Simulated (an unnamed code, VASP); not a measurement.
**Mg (hcp) in two plane-wave programs**

Aim: how closely do two programs agree when they are given the same cell, functional and k mesh? The cell is taken from a series of runs on this material, whose earlier steps may have relaxed, scaled, displaced or heated it; both programs get it as it stands.

Method: plane waves, with VASP 6.6.1 beside it; r2SCANh with an exact-exchange share of 0.1, in the unnamed code.

### Step 1. Set-up

The structure is hexagonal, space group P6_3/mmc (No. 194). The conventional cell has a = 3.178 Å, b = 3.178 Å, c = 5.161 Å, α = 90.00°, β = 90.00°, γ = 120.00°. Nearest to Mg lie 12 Mg at 3.17 to 3.18 Å.

### Step 2. The unnamed code: single point, r2SCANh with an exact-exchange share of 0.1

The unnamed code runs on its default PAW (the set named soft_2) files.

A single point takes one fixed geometry, so differences don't come from the geometry; what else differs is listed under the comparison.

The input, input.yaml:

```yaml
crystal:
  lattice:
    - [3.1778071035, 0.0, 0.0]
    - [-1.5889035517, 2.7520616799, 0.0]
    - [0.0, 0.0, 5.1610448844]
  atoms:
    - { symbol: Mg, position: [0.3333333333, 0.6666666667, 0.25] }
    - { symbol: Mg, position: [0.6666666667, 0.3333333333, 0.75] }
basis:
  ecutwfc: 500
  xc_grid: 2
hamiltonian:
  xc: r2scanh
kpoints:
  mp_grid: { grid: [8, 8, 5] }
scf:
  occupations: { method: fermi_dirac, width: 0.05 }
  max_iter: 150
output:
  forces: true
  stress: true
checkpoint:
  write: "../Mg.r2scanh.run"
  compress: false
  write_wavefunctions: false
  write_every: 100000
```

Started as:

```bash
$ dft run input.yaml --threads 8 --pin off --max-ram 13189MiB --backend cpu --events-out ev --progress --plain --runs-dir out
```

Numbers of over 12 decimals in the logs are rounded to 6 here.

What it wrote:

```text
Warning: output.stress: scf.convergence.dr2_threshold = 1e-7 eV (the SCF's general default) is looser than the 2e-10 eV advised for a printed stress (1e-10 eV for each atom of the cell: 2). What an SCF threshold leaves in a stress goes as its square root, and in the free energy as the threshold itself, and one threshold admits the most on a small cell: [figures from the program's tests cut] Set scf.convergence.dr2_threshold to 2e-10 eV or tighter. The threshold is an SCF's pass mark: one that does not reach it within its budget of iterations ends unconverged, or closes short of it on a stop that the run arms, and scf.convergence.dr2_threshold's page says what that costs each kind of run
Warning: output.stress: scf.exx.energy_threshold = 1e-6 eV is looser than the 2e-8 eV advised for a stress under a hybrid functional (1e-8 eV for each atom of the cell: 2). Every SCF of the exchange loop can meet its threshold on dr2 while the loop round them stops early: no threshold on dr2 bounds what that leaves in the stress. Set scf.exx.energy_threshold to 2e-8 eV or tighter. The threshold is the loop's pass mark: a loop that does not reach it within its budget of cycles ends unconverged, and scf.exx.energy_threshold's page has the law
Engine: dft, aarch64-unknown-linux-gnu
Pseudopotentials: kind: paw
Pseudopotential: Mg, paw, valence charge 10, recommended cutoff 500 eV (meta_gga), Mg.paw
Functional definition: r2SCANh
  parameter a = 0.1
  parameter k0 = 0.174
  parameter k1 = 0.065
  parameter a1 = 4.9479
  exchange = (1 - a)*r2scan_x(k0 = k0, k1 = k1, a1 = a1) + a*exact_x
  correlation = r2scan_c
Crystal: 2 atoms, lattice volume = 45.136 Å³
Basis set: ecut = 500 eV, 1105 PW (Γ), exchange–correlation on 48×48×80 points (8 copies of the dense FFT grid, shifted against one another)
Bands: 14, of which v1, the nominal top of the filled ones, is band 10 counted from 1 (9 counted from 0)
Symmetry: 24 space group operations
Space group: P63/mmc (ITA 194), of the structure as read, at distance tolerance 3.6e-5 Å
k-points: 30 of 320
Non-local potential: Mg, projectors of the file, l = 0: 3, l = 1: 2, l = 2: 1
PAW form: soft (Blöchl's): semilocal exchange-correlation on the pseudo side does not see the compensation charge
PAW frozen core: Mg, regenerated for the run's functional, and the local potential with it (the file was generated under x = pbe(κ = 0.804, μ = 0.219515), c = pbe(β = 0.066725))
PAW one-centre angular grid: Mg, 302 points (default); XC on 224 Gauss nodes
Initial density: superposition of atomic densities (neutral atoms: chi_scale 0, normalization atom), corrected by the library's trained network
Initial wavefunctions: pseudopotential atomic-orbital guess
Functional: x = r2scan, c = r2scan; τ floored in thin density (d = 2e-4 eV/Å³), warm-up for x = 0.9 r2scan + 0.1 exact, c = r2scan; τ floored in thin density (d = 2e-4 eV/Å³)
SCF iter   1: F=—  HF=-3852.830906 eV  |F-HF|=—  |Δ(HF+E_count)|=         —  Δρ=7.42e-3  dr2=8.47e-3  dr2_τ=6.50e-4  ethr=1.77e-3  ⟨swp⟩=11.8  Hψ=2443  notcnv=0
preconditioner: auto → none  [insulator: Δε(μ)=0.215 eV  Ē_g=7.515 eV  σ=0.050 eV  W_gap=0.54  n_scr=8 (ndim 8)  ℏωp=11.1 eV  f_vac=0.000  D(μ)=0.65/eV (n_scr^D=2)]
SCF iter   2: F=—  HF=-3852.838506 eV  |F-HF|=—  |Δ(HF+E_count)|=   7.60e-3  Δρ=2.48e-3  dr2=1.35e-3  dr2_τ=3.49e-5  ethr=4.23e-5  ⟨swp⟩=3.2  Hψ=1216  notcnv=0  defer=2
iter 3 solved again at ethr=3.34e-7 eV; its pass at ethr=6.77e-6 eV (dr2=6.69e-5 eV) is discarded
SCF iter   3: F=—  HF=-3852.838891 eV  |F-HF|=—  |Δ(HF+E_count)|=   3.85e-4  Δρ=4.08e-4  dr2=6.69e-5  dr2_τ=1.52e-6  ethr=3.34e-7  ⟨swp⟩=2.1  Hψ=1866  notcnv=0  defer=2
SCF iter   4: F=—  HF=-3852.838919 eV  |F-HF|=—  |Δ(HF+E_count)|=   2.82e-5  Δρ=3.40e-5  dr2=4.36e-7  dr2_τ=4.94e-9  ethr=3.34e-7  ⟨swp⟩=2.0  Hψ=728  notcnv=0
SCF iter   5: F=—  HF=-3852.838920 eV  |F-HF|=—  |Δ(HF+E_count)|=   6.92e-7  Δρ=5.77e-6  dr2=5.57e-9  dr2_τ=2.15e-9  ethr=2.18e-9  ⟨swp⟩=4.0  Hψ=1126  notcnv=0
SCF iter   6: F=-3852.838920 eV  HF=-3852.838920 eV  |F-HF|=3.41e-11  |Δ(HF+E_count)|=   1.46e-8  Δρ=6.10e-7  dr2=8.31e-11  dr2_τ=5.20e-11  ethr=2.79e-11  ⟨swp⟩=3.7  Hψ=896  notcnv=0
SCF 1 converged in 6 iterations: F = -3852.838920 eV  dr2 = 8.31e-11
  greatest PAW one-centre occupation: 1.000 electrons in one spin orbital (limit 2), on the Mg atom at site 1 (counted from 0), in its partial waves of l = 0
Initial density: handed on by an earlier stage of this run
Initial wavefunctions: those handed on with the density
Functional: x = 0.9 r2scan + 0.1 exact, c = r2scan; τ floored in thin density (d = 2e-4 eV/Å³)
Frozen-core exchange: fock
iter 1 solved again at ethr=1.18e-7 eV; its pass at ethr=1.00e-1 eV (dr2=2.36e-5 eV) is discarded
SCF iter   1: F=—  HF=-3852.656756 eV  |F-HF|=—  |Δ(HF+E_count)|=         —  Δρ=5.44e-4  dr2=1.05e-4  dr2_τ=3.36e-6  ethr=1.18e-7  ⟨swp⟩=7.2  Hψ=2538  notcnv=0
eigensolver tolerance schedule calibrated: the retry pair's looser diagonalisation under-reported the residual by θ = 0.63 (0.11/decade); ethr = c·dr2/N_el runs at the constant in force after the calibration composes with the one it found (an armed cap, an earlier calibration), c = 8.9e-2
preconditioner: auto → none  [metal: Δε(μ)=0.038 eV  Ē_g=8.039 eV  σ=0.050 eV  W_gap=0.19  n_scr=8 (ndim 8)  ℏωp=11.1 eV  f_vac=0.000  D(μ)=0.48/eV (n_scr^D=2)]
SCF iter   2: F=—  HF=-3852.656922 eV  |F-HF|=—  |Δ(HF+E_count)|=   1.66e-4  Δρ=2.01e-4  dr2=2.26e-5  dr2_τ=6.66e-7  ethr=1.18e-7  ⟨swp⟩=3.0  Hψ=1032  notcnv=0
SCF iter   3: F=—  HF=-3852.656951 eV  |F-HF|=—  |Δ(HF+E_count)|=   2.89e-5  Δρ=5.17e-5  dr2=2.57e-6  dr2_τ=1.93e-8  ethr=5.53e-8  ⟨swp⟩=3.0  Hψ=1032  notcnv=0
SCF iter   4: F=-3852.656954 eV  HF=-3852.656954 eV  |F-HF|=1.55e-7  |Δ(HF+E_count)|=   2.99e-6  Δρ=2.14e-5  dr2=2.18e-7  dr2_τ=1.09e-9  ethr=5.88e-9  ⟨swp⟩=3.1  Hψ=986  notcnv=0  defer=3
SCF 2 stopped early in 4 iterations: F = -3852.656954 eV  dr2 = 2.18e-7
hybrid outer 1: dexx = +3.420e-4 eV, tail = 1.38e-6 eV
Frozen-core exchange: fock
SCF iter   1: F=—  HF=-3852.656957 eV  |F-HF|=—  |Δ(HF+E_count)|=         —  Δρ=5.42e-6  dr2=7.55e-8  dr2_τ=9.68e-11  ethr=3.44e-8  ⟨swp⟩=5.0  Hψ=1024  notcnv=0
preconditioner: auto → none  [metal: Δε(μ)=0.092 eV  Ē_g=8.040 eV  σ=0.050 eV  W_gap=0.43  n_scr=8 (ndim 8)  ℏωp=11.1 eV  f_vac=0.000  D(μ)=0.39/eV (n_scr^D=2)]
SCF iter   2: F=—  HF=-3852.656957 eV  |F-HF|=—  |Δ(HF+E_count)|=   1.97e-7  Δρ=2.93e-6  dr2=2.73e-8  dr2_τ=1.06e-10  ethr=2.95e-11  ⟨swp⟩=4.2  Hψ=1313  notcnv=0  defer=5
SCF iter   3: F=-3852.656957 eV  HF=-3852.656957 eV  |F-HF|=5.71e-10  |Δ(HF+E_count)|=   8.82e-8  Δρ=1.46e-6  dr2=1.89e-9  dr2_τ=1.23e-11  ethr=1.63e-11  ⟨swp⟩=3.2  Hψ=1022  notcnv=0  defer=5
SCF 3 converged in 3 iterations: F = -3852.656957 eV  dr2 = 1.89e-9
  Residual-converged pass: ⟨swp⟩=2.7  Hψ=727  notcnv=0  max |occ|·‖R‖ = 2.4e-6 eV (tolerance 2.4e-6 eV)  dr2=1.89e-9  dr2_τ=1.26e-11  dr2_onsite=2.59e-11  max |Δocc| = 5.7e-13
hybrid outer 2: dexx = +5.949e-7 eV, tail = 3.98e-9 eV, Δε = 2.82e-3 eV (about 2.18e-4 eV left of the loop's levels)
hybrid SCF converged: 2 outer / 7 inner (+6 warm-up), last move |dexx| = 5.95e-7 eV, tail = 3.98e-9 eV
Stability not checked: this state was not tested for a lower state beside it, because the functional holds exact exchange (a hybrid, or Hartree-Fock), whose exchange loop this test does not read (fock_operator; see scf.lower_state_search)
Free energy (F): -3852.656957 eV
Frozen-core exchange: fock
Harris-Foulkes:  -3852.656957 eV  (|F-HF|=5.71e-10)
Internal energy: -3852.653713 eV  (E = F + TS)
E sigma→0 (E₀):  -3852.655335 eV
Entropy (-TS):   -0.003244 eV (-1.622 meV/atom)
Fermi energy:    5.831006 eV
--- Per-component energies (eV) ---
  E_band       = -767.226293
  E_kinetic    = 148.902508
  E_local      = -3230.127778  (includes V_loc(G=0)·N_el)
  E_nonlocal   = 191.228989
  E_hartree    = 1154.128297
  E_xc         = -48.322996
  E_vxc        = -69.652242  (∫ρ·V_xc dr)
  E_exx        = -44.107269  (= α·E_x^exact, valence–valence)
  E_paw        = -552.622928  (= ΣΔE_a)
  E_vpaw       = -31.935892  (= ΣTr[D̂ρ^β])
  E_aug_tail   = -0.000003  (compensation charges beyond the density's cutoff)
  E_vtau       = 4.316563  (kinetic-family band-sum trace: ∫τ·v_τ [+ j·A + Jᵃ·Aᵃ] dr)
  E_ewald      = -1471.657908
  E_core_change = -0.074624  (= ΣΔE_core)
  E_smearing   = -0.003244  (= −TS)
  E_closure    = -0.000000  (closes the sum)
  Σ components = -3852.656957   (vs F -3852.656957, Δ=-4.55e-13)
--- Forces (eV/Å), atoms counted from 1 ---
  atom   1  Mg     0.00000000    -0.00000000     0.00000000
  atom   2  Mg    -0.00000000     0.00000000    -0.00000000
  max |Σ_I F_I| component: 4.63e-18 eV/Å
--- Stress (GPa, compression-positive) ---
       -0.113016       0.000000       0.000000
        0.000000      -0.113016       0.000000
        0.000000       0.000000       0.440803
  P = ⅓ Tr σ = 0.0716 GPa (0.716 kbar)
--- Band table (eV; the first three rows and the last of 30) ---
  k-point 0: bands = [... 6 lower, -39.7149, -39.7149, -2.1982, 3.6616, 4.4529, 17.9126, 17.9126]
  k-point 1: bands = [... 6 lower, -39.7154, -39.7154, -1.9450, 1.7802, 6.9122, 16.6972, 18.0909]
  k-point 2: bands = [... 6 lower, -39.7168, -39.7168, -1.1909, 0.0587, 9.9256, 13.2232, 18.5276]
  k-point 29: bands = [... 6 lower, -39.7264, -39.7254, 5.0475, 5.1643, 6.6148, 6.7183, 8.5279]
  guard bands above this table: 1 of the run's 14 bands, where the rule asks 2: the bands that hold charge and the lowest empty level above them stay in the table. The solve was not asked for them (output.publish_guard_bands: true or output.eigenvalues: true publishes all)
```

The job ended after 19 s (8 threads of Arm Neoverse N1, overloaded host).

In the SCF lines HF is the Harris–Foulkes energy and dr2 the Hartree energy of the density residual, in eV; the loop may stop once dr2 is under the threshold and the program's other checks hold. Hψ counts applications of the Hamiltonian.

The run ends at a pressure of 0.07 GPa.

### Step 3. VASP: single point, r2SCANh with an exact-exchange share of 0.1

The same cell, functional, mesh and smearing now go to VASP, with its own data sets.

Lines of VASP's logs that name or quote its potential files are left out.

The run reads the wave functions of an earlier VASP run, which isn't shown here.

The input, INCAR:

```
SYSTEM = Mg
PREC = Accurate
ENCUT = 400
EDIFF = 1E-06
NELM = 100
ISMEAR = -1
SIGMA = 0.05
LREAL = .FALSE.
ALGO = Normal
LHFCALC = .TRUE.
AEXX = 0.1
METAGGA = R2SCAN
LASPH = .TRUE.
NBANDS = 8
PRECFOCK = Fast
LORBIT = 11
LWAVE = .FALSE.
LCHARG = .FALSE.
KPAR = 8
ISIF = 2
```

The input, POSCAR:

```
Mg
1.0
    3.1778071035      0.0000000000      0.0000000000
   -1.5889035517      2.7520616799      0.0000000000
    0.0000000000      0.0000000000      5.1610448844
Mg
2
Direct
    0.3333333333      0.6666666667      0.2500000000
    0.6666666667      0.3333333333      0.7500000000
```

The input, KPOINTS:

```
Automatic mesh
0
Gamma
8 8 5
0 0 0
```

PAW data sets: Mg (PBE family, release 64).

Started as:

```bash
$ mpirun -np 8 vasp_std
```

What it wrote:

```text
[banner, memory and clock lines left out]
running    8 mpi-ranks, on    1 nodes
 distrk:  each k-point on    1 cores,    8 groups
 distr:  one band on    1 cores,    1 groups

 POSCAR found type information on POSCAR Mg
 POSCAR found :  1 types and       2 ions
|                                                                             |
|           W    W    AA    RRRRR   N    N  II  N    N   GGGG   !!!           |
|           W    W   A  A   R    R  NN   N  II  NN   N  G    G  !!!           |
|           W    W  A    A  R    R  N N  N  II  N N  N  G       !!!           |
|           W WW W  AAAAAA  RRRRR   N  N N  II  N  N N  G  GGG   !            |
|           WW  WW  A    A  R   R   N   NN  II  N   NN  G    G                |
|           W    W  A    A  R    R  N    N  II  N    N   GGGG   !!!           |
|                                                                             |
|     For optimal performance we recommend to set                             |
|       NCORE = 2 up to number-of-cores-per-socket                            |
|     NCORE specifies how many cores store one orbital (NPAR=cpu/NCORE).      |
|     This setting can greatly improve the performance of VASP for DFT.       |
|     The default, NCORE=1 might be grossly inefficient on modern             |
|     multi-core architectures or massively parallel machines. Do your        |
|     Unfortunately you need to use the default for GW and RPA                |
|     calculations (for HF NCORE is supported but not extensively tested      |
|     yet).                                                                   |
|                                                                             |

|                                                                             |
|               ----> ADVICE to this user running VASP <----                  |
|                                                                             |
|     You enforced a specific xc type in the INCAR file but a different       |
|     [... a line on the potential file left out ...]
|     I HOPE YOU KNOW WHAT YOU ARE DOING!                                     |
|                                                                             |

 LDA part: xc-table for (None), standard interpolation
 found WAVECAR, reading the header
 POSCAR, INCAR and KPOINTS ok, starting setup
 FFT: planning ... GRIDC
 FFT: planning ... GRID_SOFT
 FFT: planning ... GRID
 reading WAVECAR
 the WAVECAR file was read successfully
 initial charge from wavefunction
 entering main loop
       N       E                     dE             d eps       ncg     rms          rms(c)
DAV:   1    -0.782484025185E+01   -0.78248E+01   -0.38870E-01   488   0.298E+00    0.165E-01
DAV:   2    -0.782762396218E+01   -0.27837E-02   -0.57376E-03   648   0.448E-01    0.110E-01
DAV:   3    -0.782767053818E+01   -0.46576E-04   -0.86078E-05   592   0.436E-02    0.707E-02
DAV:   4    -0.782760770588E+01    0.62832E-04   -0.23756E-05   568   0.212E-02    0.448E-02
DAV:   5    -0.782757153892E+01    0.36167E-04   -0.93732E-06   584   0.133E-02    0.285E-02
DAV:   6    -0.782755389683E+01    0.17642E-04   -0.36002E-06   536   0.820E-03    0.181E-02
DAV:   7    -0.782754512050E+01    0.87763E-05   -0.13531E-06   256   0.503E-03    0.115E-02
DAV:   8    -0.782754064791E+01    0.44726E-05   -0.57100E-07   272   0.397E-03    0.738E-03
DAV:   9    -0.782753833704E+01    0.23109E-05   -0.22056E-07   240   0.253E-03    0.473E-03
DAV:  10    -0.782753712677E+01    0.12103E-05   -0.84692E-08   240   0.157E-03    0.304E-03
DAV:  11    -0.782753648684E+01    0.63993E-06   -0.34160E-08   240   0.103E-03
   1 F= -.78275365E+01 E0= -.78260659E+01  d E =-.294111E-02
```

Parts of OUTCAR (step 3):

```text
ion  position               nearest neighbor table
   1  0.333  0.667  0.250-   2 3.17   2 3.17   2 3.17   2 3.17   2 3.17   2 3.17
   2  0.667  0.333  0.750-   1 3.17   1 3.17   1 3.17   1 3.17   1 3.17   1 3.17

  LATTYP: Found a hexagonal cell.
 ALAT       =     3.1778071035
 C/A-ratio  =     1.6240900458

 Subroutine GETGRP returns: Found 24 space group operations
 (whereof 12 operations were pure point group operations)

The static configuration has the point symmetry D_3d.
 The point group associated with its full space group is D_6h.

 Found     30 irreducible k-points:

   k-points           NKPTS =     30   k-points in BZ     NKDIM =    320   number of bands    NBANDS=      8

   dimension x,y,z NGX =    24 NGY =   24 NGZ =   36
   dimension x,y,z NGXF=    48 NGYF=   48 NGZF=   72

   ENCUT  =  400.0 eV  29.40 Ry    5.42 a.u.   5.18  5.18  8.42*2*pi/ulx,y,z

   NELECT =       4.0000    total number of electrons

 k-points in reciprocal lattice and weights: Automatic mesh
   0.00000000  0.00000000  0.00000000       0.003
   0.12500000 -0.00000000  0.00000000       0.019
   0.25000000 -0.00000000  0.00000000       0.019
   0.37500000 -0.00000000  0.00000000       0.019
   0.50000000 -0.00000000  0.00000000       0.009
   0.12500000  0.12500000  0.00000000       0.019
   0.25000000  0.12500000  0.00000000       0.038
   0.37500000  0.12500000  0.00000000       0.038
   0.25000000  0.25000000  0.00000000       0.019
[...]
0.25000000  0.25000000  0.40000000       0.038
   0.37500000  0.25000000  0.40000000       0.038

  exchange ACFDT corr.  =         0.00000000  see jH, gK, PRB 81, 115126

 average (electrostatic) potential at core
       1 -40.1210       2 -40.1210

 E-fermi :   2.7489

 k-point     1 :       0.0000    0.0000    0.0000
  band No.  band energies     occupation
      1      -5.2688      2.00000
      2       0.5784      2.00000
      3       1.3630      2.00000
      4      14.8672      0.00000
      5      14.8673      0.00000
      6      15.0553      0.00000
      7      15.0553      0.00000
      8      15.7684      0.00000

 k-point     2 :       0.1250   -0.0000    0.0000
  band No.  band energies     occupation
      1      -4.9233      2.00000
      2       0.9042      2.00000
      3       1.6968      2.00000
      4      11.0511      0.00000
      5      13.0290      0.00000
      6      13.7960      0.00000
      7      16.0956      0.00000
      8      16.6113      0.00000

 k-point     3 :       0.2500   -0.0000    0.0000
  band No.  band energies     occupation
      1      -3.8917      2.00000
      2       1.9026      2.00000
      3       2.7008      1.44685
      4       7.1625      0.00000
      5      11.6393      0.00000
      6      11.6618      0.00000
      7      12.1983      0.00000
      8      14.3561      0.00000

  Total       -0.1197250     -0.1197250      0.0558803     -0.0000000      0.0000000      0.0000000
  in kB       -4.2498366     -4.2498366      1.9835635     -0.0000000      0.0000000      0.0000000
  external PRESSURE =      -2.1720366 kB  Pullay stress =       0.0000000 kB

  energy-cutoff  :      400.00
  volume of cell :       45.14
      direct lattice vectors                 reciprocal lattice vectors
     3.177807104  0.000000000  0.000000000     0.314682411  0.181681975  0.000000000
    -1.588903552  2.752061680  0.000000000     0.000000000  0.363363949  0.000000000
     0.000000000  0.000000000  5.161044884     0.000000000  0.000000000  0.193759214

 POSITION                                       TOTAL-FORCE (eV/Angst)
 -----------------------------------------------------------------------------------
     -0.00000      1.83471      1.29026         0.000000      0.000000      0.000000
      1.58890      0.91735      3.87078        -0.000000     -0.000000      0.000000
 -----------------------------------------------------------------------------------
    total drift:                               -0.000000     -0.000000      0.000000

  FREE ENERGIE OF THE ION-ELECTRON SYSTEM (eV)
  ---------------------------------------------------
  free  energy   TOTEN  =        -7.8275364868 eV

  energy  without entropy=       -7.8245953779  energy(sigma->0) =       -7.82606593

 total charge
# of ion       s       p       d       tot
------------------------------------------
    1        0.197   0.133   0.011   0.342
    2        0.197   0.133   0.011   0.342
--------------------------------------------------
tot          0.395   0.266   0.022   0.683

[... 3 further parts left out ...]
```

The run ends at a pressure of -0.22 GPa.

### Step 4. Comparison

Known differences besides the potentials themselves: exact exchange at q = 0 is treated differently, which shows on coarse meshes; VASP keeps PBE cores, the unnamed code makes them for the functional; the data sets hold 20 valence electrons in the unnamed code (on its default PAW (the set named soft_2) files) and 4 in VASP; the cutoff is 500 eV in the unnamed code and 400 eV in VASP; VASP takes a coarser grid for exact exchange (PRECFOCK = Fast). Total energies have different zeros and are not compared.

The two programs side by side:

| quantity | unnamed code | VASP | difference |
| --- | --- | --- | --- |
| pressure (GPa) | 0.07 | -0.22 | +0.29 |

### Step 5. Summary of results

```
difference in pressure (single point, r2SCANh with an exact-exchange share of 0.1) : 0.29 GPa
```

What this shows: The difference in pressure is 0.29 GPa (single point, r2SCANh with an exact-exchange share of 0.1), within the 1 GPa picked in this series as the mark of a large difference. The data sets hold unlike numbers of valence electrons (20 in the unnamed code and 4 in VASP), so part of the differences may come from the potentials. Such differences can come from data sets, numerical settings and the points named under the comparisons, not from the functional's error against experiment.

[Lines on the potential files, build, host, timing and source positions are cut from VASP's logs without a mark.]

[Logs are printed without paths, hosts, clocks, repeated set-up lines and the standing remarks that a program may print on its own settings, such as how far it seeks lower states.]

[Hosts, paths, dates, database ids (printed as entryN), source tags and the programs' standing remarks are cut or masked in the printed files.]

[VASP runs that did not converge can be left out without a line of their own.]
